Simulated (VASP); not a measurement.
Write the native input for VASP 6.6.1 that does the following.

```yaml
Task: single point
Functional: PBE
Potentials_or_basis: VASP PAW PBE potentials, release 64 (In_d, Te)
Cutoff: 520 eV
k_mesh: 7 × 7 × 1
Occupations: fermi-dirac, width 0.05 eV
Spin: no spin polarisation
Dipole_correction: yes
Further_INCAR_settings: ALGO = Normal; EDIFF = 1e-07; NBANDS = 44
```

The structure of In4Te3 lies in POSCAR:

```
In4Te3
1.0
    3.6100000000      0.0000000000      0.0000000000
    0.0000000000      3.6100000000      0.0000000000
    0.0000000000      0.0000000000     25.8300000000
In Te
4 3
Direct
    0.0000000000      0.0000000000      0.2903600465
    0.0000000000      0.0000000000      0.4301200155
    0.0000000000      0.0000000000      0.5698799845
    0.0000000000      0.0000000000      0.7096399535
    0.5000000000      0.5000000000      0.3602400310
    0.5000000000      0.5000000000      0.5000000000
    0.5000000000      0.5000000000      0.6397599690
```

The cell isn't the ideal one: the (1 0 0) slab of InTe, cut from the database cell, not relaxed.

One way to write it, as run:

INCAR

```
SYSTEM = In4Te3
PREC = Accurate
ENCUT = 520
EDIFF = 1E-7
ISMEAR = -1
SIGMA = 0.05
LREAL = .False.
LASPH = .True.
NELM = 80
ALGO = Normal
ISIF = 2
LWAVE = .False.
LCHARG = .False.
LDIPOL = .True.
IDIPOL = 3
DIPOL = 0.5 0.5 0.500
GGA = PE
NBANDS = 44
```

KPOINTS

```
Automatic mesh
0
Gamma
  7 7 1
  0 0 0
```

Potentials or basis: VASP PAW PBE potentials, release 64 (In_d, Te).

Launch:

```sh
$ cat potpaw_PBE.64/In_d/POTCAR potpaw_PBE.64/Te/POTCAR > POTCAR
$ mpirun -np 1 vasp_std > vasp.out
```

Results of the run:

* Largest force: 0.797 eV/Å
* Band gap on the k mesh: none (metal or under the smearing width)

Run time: 2.4 min on 1 thread of Intel(R) Xeon(R) 6975P-C (Granite Rapids) (shared host), peak memory 0.43 GiB.
